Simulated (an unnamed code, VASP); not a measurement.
# NaNiO2: VASP beside the unnamed code, part 2 of 3

Aim: how closely do two programs agree when they are given the same cell, functional and k mesh? The cell is a member of a volume series, scaled by 0.98 from a relaxed one, so a pressure remains.

VASP 6.6.1 and the unnamed code.

So far. Step 2 (VASP: single point, r2SCAN, volume scaled by 0.98): The cell holds one magnetic atom, so no antiferromagnetic order fits into it. Experiment finds antiferromagnetic order in this phase (below 23 K, arxiv:cond-mat/0409727), so this ferromagnetic run describes another state. The scan keeps the cell's shape and the fractional positions fixed.

**3. The unnamed code: single point, r2SCAN, volume scaled by 0.98**

Level of this step: the unnamed code beside VASP: Kohn-Sham DFT, plane waves, r2SCAN (unnamed code).

The unnamed code runs on its default PAW (the set named soft_2) files.

The same cell, functional, mesh and smearing now go to the unnamed code, which takes its cutoff from its data sets.

Input file input.yaml:

```yaml
crystal:
  lattice:
    - [2.6450921449, -1.4046901573, -0.0035928424]
    - [2.6450921449, 1.4046901573, -0.0035928424]
    - [-1.9497713718, 0.0, 5.1447515518]
  atoms:
    - { symbol: Na, position: [0.5, 0.5, 0.5], spin: 0.003 }
    - { symbol: Ni, position: [0.0, 0.0, 0.0], spin: 0.847 }
    - { symbol: O, position: [0.2854174386, 0.2854174386, 0.8028709964], spin: 0.063 }
    - { symbol: O, position: [0.7145825614, 0.7145825614, 0.1971290036], spin: 0.063 }
hamiltonian:
  xc: r2scan
  pseudopotentials: { kind: paw }
magnetization:
  spin_polarized: true
kpoints:
  mp_grid: { grid: [11, 11, 5] }
scf:
  occupations: { method: gaussian, width: 0.05 }
  n_extra_bands: 7
output:
  forces: true
  stress: true
  eigenvalues: true
```

Run with:

```sh
dft run input.yaml --threads 4 --pin off --max-ram 9216MiB --backend cpu --events-out ev --progress --plain --runs-dir out
```

Numbers of over 12 decimals in the logs are rounded to 6 here.

Log:

```text
scf.n_extra_bands = 7 over 20 filled bands (N_el = 39.0): the run solves 27 bands
Engine: dft, x86_64-unknown-linux-gnu
Pseudopotentials: kind: paw
Pseudopotential: Na, paw, valence charge 9, recommended cutoff 500 eV (meta_gga), Na.paw
Pseudopotential: Ni, paw, valence charge 18, recommended cutoff 500 eV (meta_gga), Ni.paw
Pseudopotential: O, paw, valence charge 6, recommended cutoff 500 eV (meta_gga), O.paw
Functional definition: r2SCAN
  parameter k0 = 0.174
  parameter k1 = 0.065
  parameter a1 = 4.9479
  exchange = r2scan_x(k0 = k0, k1 = k1, a1 = a1)
  correlation = r2scan_c
Crystal: 4 atoms, lattice volume = 38.211 Å³
Basis set: ecut = 500 eV, 963 PW (Γ), exchange–correlation on 96×96×180 points (64 copies of the dense FFT grid, shifted against one another)
Bands: 27, of which v1, the nominal top of the filled ones, is band 20 counted from 1 (19 counted from 0)
Symmetry: 4 space group operations
Space group: C2/m (ITA 12), of the structure as read, at distance tolerance 3.4e-5 Å
Magnetic group: BNS 12.58 (UNI 65), of the structure as read, at distance tolerance 3.4e-5 Å
k-points: 168 of 605
Non-local potential: Na, projectors of the file, l = 0: 3, l = 1: 2, l = 2: 1
Non-local potential: Ni, projectors of the file, l = 0: 3, l = 1: 2, l = 2: 3, l = 3: 1
Non-local potential: O, projectors of the file, l = 0: 2, l = 1: 2, l = 2: 1
PAW form: soft (Blöchl's): semilocal exchange-correlation on the pseudo side does not see the compensation charge
PAW frozen core: Na, regenerated for the run's functional (the file was generated under x = pbe(κ = 0.804, μ = 0.219515), c = pbe(β = 0.066725))
PAW frozen core: Ni, regenerated for the run's functional (the file was generated under x = pbe(κ = 0.804, μ = 0.219515), c = pbe(β = 0.066725))
PAW frozen core: O, regenerated for the run's functional (the file was generated under x = pbe(κ = 0.804, μ = 0.219515), c = pbe(β = 0.066725))
PAW one-centre angular grid: Na, 302 points (default); XC on 339 of its mesh's 2595 points in the sphere
PAW one-centre angular grid: Ni, 590 points (default); XC on 160 Gauss nodes
PAW one-centre angular grid: O, 302 points (default); XC on 160 Gauss nodes
Initial density: superposition of atomic densities (chi_scale 0.1, normalization cell, long waves kept (reshape's long-wave potential 0.10 eV rms))
Starting moments: Σ|m| = 0.976 μB on 4 of 4 sites
Initial wavefunctions: pseudopotential atomic-orbital guess
Functional: x = r2scan, c = r2scan; τ floored in thin density (d = 2e-4 eV/Å³)
SCF iter   1: F=—  HF=-8468.660927 eV  |F-HF|=—  |Δ(HF+E_count)|=         —  Δρ=1.08e-1 (↑9.51e-2 ↓1.08e-1)  dr2=1.00e1  dr2_τ=1.98e-2  dr2_m=1.40e-1  M=0.910 μB ∫|m|=0.926 μB  β_m=1.00  ethr=3.10e-3  ⟨swp⟩=5.4  Hψ=36514  notcnv=0  defer=1
Mixer restart at iter 1: flushing history
preconditioner: auto → Kerker (q_TF=auto, 2.738 Å⁻¹)  [metal: Δε(μ)=0.023 eV  Ē_g=20.197 eV  σ=0.050 eV  W_gap=0.26  n_scr=16 (ndim 8)  ℏωp=32.3 eV  f_vac=0.000  D(μ)=0.80/eV (n_scr^D=2)]
spin=Collinear: Kerker preconditioning applied to the charge; magnetization (m = ρ↑ − ρ↓) channel mixes plain (no charge-response kernel on spin).
SCF iter   2: F=—  HF=-8468.629014 eV  |F-HF|=—  |Δ(HF+E_count)|=   3.19e-2  Δρ=4.92e-2 (↑4.92e-2 ↓4.34e-2)  dr2=1.92e0  dr2_τ=2.70e-2  dr2_m=4.85e-2  M=1.000 μB ∫|m|=1.046 μB  β_m=1.00  ethr=3.10e-3  ⟨swp⟩=3.0  Hψ=21545  notcnv=0  defer=769  κ⁻¹=1.0e0(r=1)
SCF iter   3: F=—  HF=-8469.668693 eV  |F-HF|=—  |Δ(HF+E_count)|=    1.04e0  Δρ=2.55e-2 (↑2.55e-2 ↓2.50e-2)  dr2=5.83e-1  dr2_τ=6.01e-3  dr2_m=1.34e-3  M=1.000 μB ∫|m|=1.067 μB  β_m=1.00  ethr=3.10e-3  ⟨swp⟩=2.3  Hψ=14003  notcnv=0  defer=746  κ⁻¹=4.0e-2(r=2)
SCF iter   4: F=—  HF=-8470.773690 eV  |F-HF|=—  |Δ(HF+E_count)|=    1.10e0  Δρ=1.73e-2 (↑1.66e-2 ↓1.73e-2)  dr2=3.47e-1  dr2_τ=2.47e-3  dr2_m=1.49e-3  M=1.000 μB ∫|m|=1.067 μB  β_m=1.00  ethr=1.50e-3  ⟨swp⟩=2.6  Hψ=13883  notcnv=0  defer=755  κ⁻¹=7.8e-3(r=3)
SCF iter   5: F=—  HF=-8471.469062 eV  |F-HF|=—  |Δ(HF+E_count)|=   6.95e-1  Δρ=1.01e-2 (↑8.23e-3 ↓1.01e-2)  dr2=1.81e-1  dr2_τ=7.39e-4  dr2_m=2.33e-3  M=1.000 μB ∫|m|=1.066 μB  β_m=1.00  ethr=8.90e-4  ⟨swp⟩=3.0  Hψ=15133  notcnv=0  defer=755  κ⁻¹=2.5e-3(r=4)
SCF iter   6: F=—  HF=-8471.445198 eV  |F-HF|=—  |Δ(HF+E_count)|=         —  Δρ=6.62e-3 (↑6.20e-3 ↓6.62e-3)  dr2=6.81e-2  dr2_τ=4.61e-4  dr2_m=1.44e-3  M=1.000 μB ∫|m|=1.082 μB  β_m=1.00  ethr=4.63e-4  ⟨swp⟩=2.6  Hψ=17610  notcnv=0  defer=729
Mixer restart at iter 6: flushing history
SCF iter   7: F=—  HF=-8471.453105 eV  |F-HF|=—  |Δ(HF+E_count)|=   7.91e-3  Δρ=4.87e-3 (↑4.87e-3 ↓4.68e-3)  dr2=4.54e-2  dr2_τ=2.87e-4  dr2_m=4.61e-5  M=1.000 μB ∫|m|=1.086 μB  β_m=1.00  ethr=1.75e-4  ⟨swp⟩=2.0  Hψ=10321  notcnv=0  defer=729  κ⁻¹=1.0e0(r=1)
SCF iter   8: F=—  HF=-8471.470093 eV  |F-HF|=—  |Δ(HF+E_count)|=   1.70e-2  Δρ=3.12e-3 (↑2.04e-3 ↓3.12e-3)  dr2=1.19e-2  dr2_τ=5.68e-5  dr2_m=1.97e-4  M=1.000 μB ∫|m|=1.091 μB  β_m=1.00  ethr=1.16e-4  ⟨swp⟩=2.6  Hψ=14227  notcnv=0  defer=729  κ⁻¹=2.6e-2(r=2)
[...]
SCF iter  11: F=—  HF=-8471.474449 eV  |F-HF|=—  |Δ(HF+E_count)|=   1.53e-4  Δρ=9.02e-4 (↑8.33e-4 ↓9.02e-4)  dr2=7.61e-4  dr2_τ=9.80e-6  dr2_m=2.07e-6  M=1.000 μB ∫|m|=1.086 μB  β_m=1.00  ethr=3.77e-6  ⟨swp⟩=1.1  Hψ=11115  notcnv=0  defer=699  κ⁻¹=4.9e-4(r=5)
SCF iter  12: F=—  HF=-8471.475068 eV  |F-HF|=—  |Δ(HF+E_count)|=   6.19e-4  Δρ=5.62e-4 (↑4.27e-4 ↓5.62e-4)  dr2=2.30e-4  dr2_τ=1.46e-6  dr2_m=6.46e-6  M=1.000 μB ∫|m|=1.085 μB  β_m=1.00  ethr=1.95e-6  ⟨swp⟩=2.0  Hψ=14447  notcnv=0  defer=699  κ⁻¹=8.3e-5(r=6)
SCF iter  13: F=—  HF=-8471.475131 eV  |F-HF|=—  |Δ(HF+E_count)|=   6.35e-5  Δρ=3.09e-4 (↑2.45e-4 ↓3.09e-4)  dr2=7.13e-5  dr2_τ=6.30e-7  dr2_m=1.40e-6  M=1.000 μB ∫|m|=1.085 μB  β_m=1.00  ethr=5.90e-7  ⟨swp⟩=1.1  Hψ=9167  notcnv=0  defer=700  κ⁻¹=7.0e-5(r=7)
SCF iter  14: F=—  HF=-8471.475186 eV  |F-HF|=—  |Δ(HF+E_count)|=   5.44e-5  Δρ=1.23e-4 (↑1.20e-4 ↓1.23e-4)  dr2=8.95e-6  dr2_τ=1.74e-7  dr2_m=3.23e-7  M=1.000 μB ∫|m|=1.085 μB  β_m=1.00  ethr=1.83e-7  ⟨swp⟩=2.1  Hψ=11380  notcnv=0  defer=701  κ⁻¹=3.0e-5(r=8)
SCF iter  15: F=—  HF=-8471.475216 eV  |F-HF|=—  |Δ(HF+E_count)|=   3.03e-5  Δρ=5.10e-5 (↑5.10e-5 ↓5.02e-5)  dr2=2.56e-6  dr2_τ=3.75e-8  dr2_m=1.61e-8  M=1.000 μB ∫|m|=1.085 μB  β_m=1.00  ethr=2.30e-8  ⟨swp⟩=2.0  Hψ=14432  notcnv=0  defer=701  κ⁻¹=9.8e-6(r=8)
SCF iter  16: F=—  HF=-8471.475218 eV  |F-HF|=—  |Δ(HF+E_count)|=   1.73e-6  Δρ=5.19e-5 (↑4.15e-5 ↓5.19e-5)  dr2=1.42e-6  dr2_τ=1.45e-8  dr2_m=5.26e-8  M=1.000 μB ∫|m|=1.086 μB  β_m=1.00  ethr=6.57e-9  ⟨swp⟩=2.0  Hψ=12445  notcnv=0  defer=701  κ⁻¹=2.6e-5(r=8)
SCF iter  17: F=—  HF=-8471.475218 eV  |F-HF|=—  |Δ(HF+E_count)|=   2.58e-7  Δρ=1.17e-5 (↑1.06e-5 ↓1.17e-5)  dr2=1.05e-7  dr2_τ=2.45e-9  dr2_m=2.21e-9  M=1.000 μB ∫|m|=1.086 μB  β_m=1.00  ethr=3.65e-9  ⟨swp⟩=2.5  Hψ=15497  notcnv=0  defer=700  κ⁻¹=3.5e-6(r=8)
SCF iter  18: F=—  HF=-8471.475218 eV  |F-HF|=—  |Δ(HF+E_count)|=   6.64e-8  Δρ=8.43e-6 (↑8.43e-6 ↓8.25e-6)  dr2=5.14e-8  dr2_τ=7.77e-10  dr2_m=5.07e-10  M=1.000 μB ∫|m|=1.086 μB  β_m=1.00  ethr=2.70e-10  ⟨swp⟩=2.6  Hψ=13910  notcnv=0  defer=700  κ⁻¹=1.9e-5(r=8)
SCF iter  19: F=—  HF=-8471.475218 eV  |F-HF|=—  |Δ(HF+E_count)|=   1.47e-7  Δρ=1.10e-5 (↑8.34e-6 ↓1.10e-5)  dr2=1.01e-7  dr2_τ=9.20e-10  dr2_m=1.85e-9  M=1.000 μB ∫|m|=1.086 μB  β_m=1.00  ethr=1.32e-10  ⟨swp⟩=2.0  Hψ=15252  notcnv=0  defer=700  κ⁻¹=2.5e-6(r=8)
SCF iter  20: F=-8471.475218 eV  HF=-8471.475218 eV  |F-HF|=9.30e-9  |Δ(HF+E_count)|=   6.68e-9  Δρ=4.09e-6 (↑3.20e-6 ↓4.09e-6)  dr2=1.32e-8  dr2_τ=1.65e-10  dr2_m=2.40e-10  M=1.000 μB ∫|m|=1.086 μB  ethr=1.32e-10  ⟨swp⟩=8.5  Hψ=38871  notcnv=0
SCF 1 converged in 20 iterations: F = -8471.475218 eV  dr2 = 1.32e-8
  greatest PAW one-centre occupation: 1.002 electrons in one spin orbital (limit 2), on the Ni atom at site 1 (counted from 0), in its partial waves of l = 1
this state was not tested for a lower state beside it, because the mixer in use, unlike msr1, does not test its closes by its own steps (another_mixer; see scf.mixing.algorithm and scf.lower_state_search)
SCF converged after 20 iterations
Magnetization: 1.0000 μB (20.0000 up, 19.0000 down)
Absolute magnetization: 1.0890 μB (∫|ρ↑−ρ↓|, with the PAW one-centre terms)
Spin contamination: 0.0183 ħ² per cell (⟨S²⟩ above its minimum at these occupations)
Per-site moments (μB) at R_I (Å): [(0.00215187, 0.944256), (0.826620, 0.778558), (0.066747, 0.778558), (0.066747, 0.778558)]
Free energy (F): -8471.475218 eV
Harris-Foulkes:  -8471.475218 eV  (|F-HF|=9.30e-9)
Internal energy: -8471.475218 eV  (E = F + TS)
E sigma→0 (E₀):  -8471.475218 eV
Entropy (-TS):   -0.000000 eV (-0.000 meV/atom)
Fermi energy:    10.164361 eV
--- Per-component energies (eV) ---
  E_band       = -617.386287
  E_kinetic    = 751.107063
  E_local      = -6181.721860  (includes V_loc(G=0)·N_el)
  E_nonlocal   = 848.382222
  E_hartree    = 2497.873667
  E_xc         = -262.893523
  E_vxc        = -383.281003  (∫ρ·V_xc dr)
  E_paw        = -2225.670093  (= ΣΔE_a)
  E_vpaw       = -674.047821  (= ΣTr[D̂ρ^β])
  E_aug_tail   = 0.002358  (compensation charges beyond the density's cutoff)
  E_vtau       = 26.431418  (kinetic-family band-sum trace: ∫τ·v_τ [+ j·A + Jᵃ·Aᵃ] dr)
  E_ewald      = -3898.164834
  E_core_change = -0.390218  (= ΣΔE_core)
  E_smearing   = -0.000000  (= −TS)
  E_closure    = 0.000000  (closes the sum)
  Σ components = -8471.475218   (vs F -8471.475218, Δ=0.00e0)
--- Forces (eV/Å), atoms counted from 1 ---
  atom   1  Na    -0.00000000    -0.00000000     0.00000000
  atom   2  Ni     0.00000000     0.00000000     0.00000000
  atom   3  O     -0.01996984    -0.00000000    -0.08138754
  atom   4  O      0.01996984     0.00000000     0.08138754
  max |Σ_I F_I| component: 1.39e-17 eV/Å
--- Stress (GPa, compression-positive) ---
        3.185598       0.000000       0.318406
        0.000000       3.468744       0.000000
        0.318490       0.000000       3.339111
  P = ⅓ Tr σ = 3.3312 GPa (33.312 kbar)
--- Band table (eV; the first three rows and the last of 336) ---
  k-point 0 ↑: bands = [... 16 lower, 7.8896, 7.9984, 8.1889, 9.9816, 11.3092, 14.6162, 18.4358, 20.8003, ... 3 higher]
  k-point 1 ↑: bands = [... 16 lower, 7.8671, 7.9705, 8.3115, 10.0053, 11.3290, 15.1023, 18.2660, 20.5076, ... 3 higher]
  k-point 2 ↑: bands = [... 16 lower, 7.8310, 7.9276, 8.3727, 10.0411, 11.3606, 16.2255, 17.5527, 20.1358, ... 3 higher]
  k-point 167 ↓: bands = [... 16 lower, 8.1389, 8.4065, 8.6117, 11.7594, 12.0331, 19.4220, 20.1274, 21.7949, ... 3 higher]
```

Wall time 10 s (4 threads of Intel Xeon 6975P-C (Granite Rapids), shared host); peak memory 0.74 GiB.

The column dr2 measures how far the density is from self-consistency, as an energy; F and HF (Harris–Foulkes) agree once it is small.

The run ends at a pressure of 3.33 GPa, with forces up to 0.084 eV/Å.

**4. Side by side**

Known differences besides the potentials themselves: VASP keeps PBE cores, the unnamed code makes them for the functional; the data sets hold 39 valence electrons in the unnamed code (default PAW (the set named soft_2) files) and 29 in VASP; the cutoff is 500 eV in the unnamed code and 520 eV in VASP; site moments are counted in spheres of each program's own size. Total energies have different zeros and are not compared.

Both answers:

| quantity | unnamed code | VASP | difference |
| --- | --- | --- | --- |
| pressure (GPa) | 3.33 | 3.55 | -0.22 |
| pressure without the unnamed code's Pulay correction (GPa) | 3.18 | 3.55 | -0.37 |
| gap on the k mesh (eV) | 0.253 | 0.204 | +0.048 |
| total moment (μB) | 1.00 | 1.00 | 0.00 |
| moment on Ni2 (μB) | 0.83 | 0.84 | -0.01 |
| moment on O3 (μB) | 0.07 | 0.07 | 0.00 |
| moment on O4 (μB) | 0.07 | 0.07 | 0.00 |

Forces (eV/Å; atoms numbered as in POSCAR):

```csv
atom,"unnamed code x, y, z","VASP x, y, z"
Na1,"0.000, 0.000, 0.000","0.000, 0.000, 0.000"
Ni2,"0.000, 0.000, 0.000","0.000, 0.000, 0.000"
O3,"-0.020, 0.000, -0.081","-0.065, 0.000, -0.164"
O4,"0.020, 0.000, 0.081","0.065, 0.000, 0.164"
```

The forces differ by 38 meV/Å r.m.s., which is 53.3 % of the r.m.s. force of 0.07 eV/Å (both taken over all components). A gap on the mesh is an upper bound, since the band edges may lie between its points. The unnamed code's pressure holds a Pulay correction of 0.15 GPa; VASP's holds none.

**5. What the set-up changes**

Further runs change the set-up of one program: the unnamed code's method, potentials or start, or VASP's data sets, cutoff or form of LDA. The table gives the unnamed code less VASP for each quantity, since a change that brings one quantity closer may part another.

```
                                        run  r.m.s. force difference (meV/Å)  pressure (GPa)  gap on the k mesh (eV)  total moment (μB)  pressure without the unnamed code's Pulay correction (GPa)
                                   as above                               38           -0.22                   0.048                  0                                             -0.37
                       cores kept as stored                               39           -0.24                   0.049                  0                                             -0.39
         unnamed's all-electron LAPW method                               32           -0.19                   0.061                  0
  unnamed's larger PAW set (cutoff 1080 eV)                               33           -0.16                   0.058                  0                                             -0.31
norm-conserving potentials (cutoff 1400 eV)                               36           -0.18                  -0.033                  0
```

Wall times of the further runs, in the table's order: the unnamed code 11 s, the unnamed code 65 s, the unnamed code 39 s and the unnamed code 27 s, on 4 threads of Intel Xeon 6975P-C (Granite Rapids), shared host.

**6. The unnamed code: single point, r2SCAN, volume scaled by 1.02**

A single point gives forces, pressure and levels at one fixed geometry, so differences don't come from the geometry; what else differs is listed under the comparison. The cell compared in this pair holds 39.77 Å³, against 38.21 Å³ for the pair before.

The cell is a member of a volume series, scaled by 1.02 from a relaxed one, so a pressure remains.

Changes to input.yaml since step 3:

```diff
@@ -2,5 +2,5 @@
   lattice:
-    - [2.6450921449, -1.4046901573, -0.0035928424]
-    - [2.6450921449, 1.4046901573, -0.0035928424]
-    - [-1.9497713718, 0.0, 5.1447515518]
+    - [2.6806009746, -1.4235473089, -0.0036410742]
+    - [2.6806009746, 1.4235473089, -0.0036410742]
+    - [-1.9759459229, 0.0, 5.2138168609]
   atoms:
```

Log:

```text
[...]
Crystal: 4 atoms, lattice volume = 39.771 Å³
Basis set: ecut = 500 eV, 1017 PW (Γ), exchange–correlation on 96×96×180 points (64 copies of the dense FFT grid, shifted against one another)
Bands: 27, of which v1, the nominal top of the filled ones, is band 20 counted from 1 (19 counted from 0)
Symmetry: 4 space group operations
[...]
k-point 1 ↑: bands = [... 16 lower, 7.3273, 7.4393, 7.6711, 9.3024, 10.5656, 14.1987, 17.3971, 19.6391, ... 3 higher]
  k-point 2 ↑: bands = [... 16 lower, 7.2939, 7.3998, 7.7227, 9.3356, 10.5947, 15.3164, 16.6088, 19.3911, ... 3 higher]
  k-point 167 ↓: bands = [... 16 lower, 7.5315, 7.8010, 7.9896, 11.0573, 11.3053, 18.5582, 19.3099, 20.8035, ... 3 higher]
[key lines of the parts left out:]
SCF converged after 19 iterations
Magnetization: 1.0000 μB (20.0000 up, 19.0000 down)
Free energy (F): -8471.474431 eV
Fermi energy:    9.442990 eV
P = ⅓ Tr σ = -3.2434 GPa (-32.434 kbar)
```

The job ended after 10 s (4 threads; peak memory 0.78 GiB; 36 s of CPU time).

The run ends at a pressure of -3.24 GPa, with forces up to 0.24 eV/Å.

**7. VASP: single point, r2SCAN, volume scaled by 1.02**

The same cell, functional, mesh and smearing now go to VASP, with its own data sets and cutoff.

Input file INCAR:

```
SYSTEM = NaNiO2
PREC = Accurate
ENCUT = 520
EDIFF = 1E-06
NELM = 100
ISMEAR = 0
SIGMA = 0.05
LREAL = .FALSE.
ALGO = Normal
METAGGA = R2SCAN
LASPH = .TRUE.
NBANDS = 23
ISPIN = 2
MAGMOM = 0.003 0.847 0.063 0.063
LMAXMIX = 4
LORBIT = 11
LWAVE = .FALSE.
LCHARG = .FALSE.
KPAR = 8
ISIF = 2
```

Input file POSCAR:

```
NaNiO2
1.0
    2.6806009746     -1.4235473089     -0.0036410742
    2.6806009746      1.4235473089     -0.0036410742
   -1.9759459229      0.0000000000      5.2138168609
Na Ni O
1 1 2
Direct
    0.5000000000      0.5000000000      0.5000000000
    0.0000000000      0.0000000000      0.0000000000
    0.2854174386      0.2854174386      0.8028709964
    0.7145825614      0.7145825614      0.1971290036
```

Input file KPOINTS:

```
Automatic mesh
0
Gamma
11 11 5
0 0 0
```

Potentials, in the order of the species: Na_pv, Ni and O (PBE family, release 64).

Run with:

```sh
mpirun -np 8 vasp_std
```

Log:

```text
[banner, memory and clock lines left out]
running    8 mpi-ranks, on    1 nodes
[...]
[... a notice as in an earlier step ...]

 [... a notice as in an earlier step ...]

 LDA part: xc-table for (None), standard interpolation
 POSCAR, INCAR and KPOINTS ok, starting setup
[...]
entering main loop
       N       E                     dE             d eps       ncg     rms          rms(c)
DAV:   1     0.262307943510E+03    0.26231E+03   -0.14496E+04 15717   0.166E+03
DAV:   2    -0.195623832749E+02   -0.28187E+03   -0.25917E+03 16516   0.419E+02
DAV:   3    -0.451145100190E+02   -0.25552E+02   -0.25091E+02 18613   0.130E+02
DAV:   4    -0.456304065017E+02   -0.51590E+00   -0.51547E+00 17518   0.197E+01
[...]
DAV:  14    -0.331012433365E+02   -0.20977E-04   -0.37379E-05 19441   0.107E-01    0.139E-02
DAV:  15    -0.331012466781E+02   -0.33416E-05   -0.69984E-06 18650   0.255E-02    0.495E-03
DAV:  16    -0.331012464094E+02    0.26868E-06   -0.75579E-07 10556   0.968E-03
   1 F= -.33101246E+02 E0= -.33101244E+02  d E =-.581500E-05  mag=     1.0000
```

OUTCAR, selected parts (step 7):

```text
  Total       -0.6831099     -0.9024203     -0.7347747      0.0000000      0.0000000     -0.1347952
  in kB      -27.5191469    -36.3540855    -29.6004657      0.0000000      0.0000000     -5.4302382
  external PRESSURE =     -31.1578994 kB  Pullay stress =       0.0000000 kB

 POSITION                                       TOTAL-FORCE (eV/Angst)
 -----------------------------------------------------------------------------------
      1.69263      0.00000      2.60327         0.000000      0.000000      0.000000
      0.00000      0.00000      0.00000         0.000000     -0.000000      0.000000
     -0.05625      0.00000      4.18394         0.064964     -0.000000      0.143458
      3.44151      0.00000      1.02259        -0.064964     -0.000000     -0.143458
 -----------------------------------------------------------------------------------
    total drift:                                0.000000      0.000000      0.000000

  FREE ENERGIE OF THE ION-ELECTRON SYSTEM (eV)
  ---------------------------------------------------
  free  energy   TOTEN  =       -33.1012464094 eV

  energy  without entropy=      -33.1012405944  energy(sigma->0) =      -33.10124350

 magnetization (x)
# of ion       s       p       d       tot
------------------------------------------
    1        0.002   0.001   0.000   0.003
    2        0.009   0.002   0.847   0.858
    3        0.008   0.051   0.000   0.059
    4        0.008   0.051   0.000   0.059
--------------------------------------------------
tot          0.026   0.105   0.847   0.979

[... 1 part as in an earlier step ...]

[... 2 further parts left out ...]
[key lines of the parts left out:]
E-fermi :   4.4886
```

The run ends at a pressure of -3.12 GPa, with forces up to 0.16 eV/Å.

**8. Comparison**

The two programs side by side:

```
                                        quantity  unnamed  VASP  difference
                                  pressure (GPa)   -3.24  -3.12       -0.13
pressure without the unnamed code's Pulay correction (GPa)   -3.39  -3.12       -0.27
                          gap on the k mesh (eV)   0.222  0.177      +0.044
                               total moment (μB)    1.00   1.00        0.00
                              moment on Ni2 (μB)    0.85   0.86       -0.01
                               moment on O3 (μB)    0.06   0.06        0.00
                               moment on O4 (μB)    0.06   0.06        0.00
```

Forces (eV/Å; atoms numbered as in POSCAR):

```
atom        unnamed x, y, z           VASP x, y, z
 Na1    0.000, 0.000, 0.000    0.000, 0.000, 0.000
 Ni2    0.000, 0.000, 0.000    0.000, 0.000, 0.000
  O3    0.104, 0.000, 0.219    0.065, 0.000, 0.143
  O4  -0.104, 0.000, -0.219  -0.065, 0.000, -0.143
```

The forces differ by 35 meV/Å r.m.s., which is 54.3 % of the r.m.s. force of 0.06 eV/Å (both taken over all components). A gap on the mesh is an upper bound, since the band edges may lie between its points. The unnamed code's pressure holds a Pulay correction of 0.14 GPa; VASP's holds none.

(Part 2 of 3 ends here.)

[Lines on the potential files, build, host, timing and source positions are cut from VASP's logs without a mark.]

[Logs are printed without paths, hosts, clocks, repeated set-up lines and the standing remarks that a program may print on its own settings, such as how far it seeks lower states.]

[Hosts, paths, dates, database ids (printed as entryN), source tags and the programs' standing remarks are cut or masked in the printed files.]
